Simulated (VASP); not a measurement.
## A VASP 6.6.1 single-point calculation on H₄C

INCAR

```
LWAVE = .FALSE.
NBANDS = 8
GGA = PE
EDIFF = 1E-7
NSW = 0
ISIF = 2
LASPH = .TRUE.
NELECT = 9
NELM = 50
ALGO = VeryFast
ISMEAR = -1
LCHARG = .FALSE.
IBRION = -1
LREAL = .FALSE.
ENCUT = 520
PREC = Accurate
SIGMA = 0.02
```

KPOINTS

```
KPOINTS created by Atomic Simulation Environment
0
Gamma
8 8 8
0 0 0
```

POSCAR

```
H  C
 1.0000000000000000
    -2.3304054661000002    2.2526877391000002    2.2526877391000002
     2.3304054661000002   -2.2526877391000002    2.2526877391000002
     2.3304054661000002    2.2526877391000002   -2.2526877391000002
 H   C
   4   1
Cartesian
  1.7018063760994666  1.6239127951939147 -1.6239127951939147
 -1.7018063760994666  1.6239127951939147  1.6239127951939147
  1.7018063760994664 -1.6239127951939145  1.6239127951939145
  0.6285990900005339  0.6287749439060856  0.6287749439060857
 -0.0000000000000000 -0.0000000000000000  0.0000000000000000
```

The recommended PBE PAW datasets give the neutral cell 8 valence electrons.

Command

```
mpirun -np 1 vasp_std
```

OSZICAR

```
N       E                     dE             d eps       ncg     rms          rms(c)
RMM:   1     0.565534176694E+02    0.56553E+02   -0.21861E+03   472   0.708E+02
RMM:   2     0.746000120116E+01   -0.49093E+02   -0.53974E+02   472   0.166E+02
RMM:   3    -0.175775314505E+02   -0.25038E+02   -0.21569E+02   472   0.966E+01
RMM:   4    -0.232875229769E+02   -0.57100E+01   -0.58165E+01   472   0.632E+01
RMM:   5    -0.247044060306E+02   -0.14169E+01   -0.12578E+01   472   0.315E+01
RMM:   6    -0.250899858270E+02   -0.38558E+00   -0.33489E+00   472   0.169E+01
RMM:   7    -0.251954653419E+02   -0.10548E+00   -0.95113E-01   472   0.889E+00
RMM:   8    -0.252292842289E+02   -0.33819E-01   -0.29908E-01   472   0.470E+00
RMM:   9    -0.252447075286E+02   -0.15423E-01   -0.13275E-01  1319   0.250E+00
RMM:  10    -0.252512966418E+02   -0.65891E-02   -0.44368E-02  1333   0.136E+00
RMM:  11    -0.252523603802E+02   -0.10637E-02   -0.67554E-03  1324   0.544E-01
RMM:  12    -0.252525132697E+02   -0.15289E-03   -0.13881E-03  1328   0.283E-01    0.968E+00
RMM:  13    -0.217241059917E+02    0.35284E+01   -0.73374E+00  1888   0.172E+01    0.433E+00
RMM:  14    -0.214488620439E+02    0.27524E+00   -0.32752E-01  1656   0.336E+00    0.222E+00
RMM:  15    -0.213814148356E+02    0.67447E-01   -0.89876E-02  1643   0.244E+00    0.180E-01
RMM:  16    -0.213815601357E+02   -0.14530E-03   -0.27825E-03  1272   0.406E-01    0.107E-01
RMM:  17    -0.213817772415E+02   -0.21711E-03   -0.54464E-04  1212   0.243E-01    0.244E-02
RMM:  18    -0.213817789529E+02   -0.17114E-05   -0.15900E-04  1244   0.102E-01    0.762E-03
RMM:  19    -0.213817811751E+02   -0.22223E-05   -0.21092E-05  1268   0.423E-02    0.579E-03
RMM:  20    -0.213817803362E+02    0.83891E-06   -0.31249E-06  1253   0.147E-02    0.808E-04
RMM:  21    -0.213817803854E+02   -0.49188E-07   -0.36807E-07  1068   0.564E-03
   1 F= -.21381780E+02 E0= -.21381314E+02  d E =-.932234E-03
```

From OUTCAR

```
k-points           NKPTS =     59   k-points in BZ     NKDIM =     59   number of bands    NBANDS=      8

   NELECT =       9.0000    total number of electrons

   dimension x,y,z NGX =    30 NGY =   30 NGZ =   30
   dimension x,y,z NGXF=    60 NGYF=   60 NGZF=   60

  energy-cutoff  :      520.00
  volume of cell :       47.30
      direct lattice vectors                 reciprocal lattice vectors
    -2.330405466  2.252687739  2.252687739     0.000000000  0.221957083  0.221957083
     2.330405466 -2.252687739  2.252687739     0.214554938  0.000000000  0.221957083
     2.330405466  2.252687739 -2.252687739     0.214554938  0.221957083  0.000000000

 k-points in reciprocal lattice and weights: KPOINTS created by Atomic Simulation Env
   0.00000000  0.00000000  0.00000000       0.002
   0.12500000  0.00000000  0.00000000       0.008
   0.25000000  0.00000000  0.00000000       0.008
   0.37500000  0.00000000  0.00000000       0.008
   0.50000000  0.00000000  0.00000000       0.004
  -0.00000000  0.12500000  0.00000000       0.016
   0.12500000  0.12500000  0.00000000       0.031
   0.25000000  0.12500000 -0.00000000       0.031
   ...

 E-fermi :   2.6864

 k-point     1 :       0.0000    0.0000    0.0000
  band No.  band energies     occupation
      1     -15.1162      2.00000
      2      -6.3966      2.00000
      3      -6.3966      2.00000
      4      -6.3748      2.00000
      5       0.4549      2.00000
      6       5.7116      0.00000
      7       5.7116      0.00000
      8       5.9640      0.00000

 k-point     2 :       0.1250    0.0000    0.0000
  band No.  band energies     occupation
      1     -15.0473      2.00000
      2      -6.6442      2.00000
      3      -6.4567      2.00000
      4      -6.4062      2.00000
      5       0.8016      2.00000
      6       5.3214      0.00000
      7       5.6757      0.00000
      8       6.1092      0.00000

 k-point     3 :       0.2500    0.0000    0.0000
  band No.  band energies     occupation
      1     -14.8714      2.00000
      2      -7.1964      2.00000
      3      -6.6462      2.00000
      4      -6.4299      2.00000
      5       1.5802      2.00000
      6       4.6385      0.00000
      7       4.9202      0.00000
      8       7.2109      0.00000

 k-point     4 :       0.3750    0.0000    0.0000
  band No.  band energies     occupation
      1     -14.6789      2.00000
      2      -7.7114      2.00000
      3      -6.8230      2.00000
      4      -6.4538      2.00000
      5       2.1829      2.00000
      6       4.1338      0.00000
      7       4.5280      0.00000
      8       8.7541      0.00000

 k-point     5 :       0.5000    0.0000    0.0000
  band No.  band energies     occupation
      1     -14.5936      2.00000
      2      -7.9190      2.00000
      3      -6.8929      2.00000
      4      -6.4638      2.00000
      5       2.3076      2.00000
      6       3.9550      0.00000
      7       4.5887      0.00000
      8       9.4402      0.00000

 k-point     6 :      -0.0000    0.1250    0.0000
  band No.  band energies     occupation
      1     -15.0494      2.00000
      2      -6.6388      2.00000
      3      -6.4705      2.00000
      4      -6.3893      2.00000
      5       0.7918      2.00000
      6       5.4752      0.00000
      7       5.4968      0.00000
      8       6.2398      0.00000

 ...

  Total        6.2908039      6.2467153      6.2467153      0.0000000      0.0000000      0.0000000
  in kB      213.0704670    211.5771795    211.5771795      0.0000000      0.0000000      0.0000000
  external PRESSURE =     212.0749420 kB  Pullay stress =       0.0000000 kB

 POSITION                                       TOTAL-FORCE (eV/Angst)
 -----------------------------------------------------------------------------------
      1.70181      1.62391     -1.62391        -0.224767     -0.228833      0.228833
      2.95900      1.62391      1.62391         0.224767     -0.228833     -0.228833
      1.70181     -1.62391      1.62391        -0.224767      0.228833     -0.228833
      0.62860      0.62877      0.62877         0.224767      0.228833      0.228833
      0.00000      0.00000      0.00000         0.000000      0.000000     -0.000000
 -----------------------------------------------------------------------------------
    total drift:                               -0.000000     -0.000000     -0.000001

  FREE ENERGIE OF THE ION-ELECTRON SYSTEM (eV)
  ---------------------------------------------------
  free  energy   TOTEN  =       -21.3817803854 eV

  energy  without entropy=      -21.3808481511  energy(sigma->0) =      -21.38131427
```

It converged. Results: pressure 21.2 GPa; largest force 0.39 eV/Å.

The cell is charged and sits in a uniform background.

On sound settings PBE gives a gap of 7.90 eV on its mesh and a pressure of 1.6 GPa for the intended cell.

The run took about 24 s on one core of a shared host (Intel Xeon Platinum 8488C) and held 0.17 GiB at most.
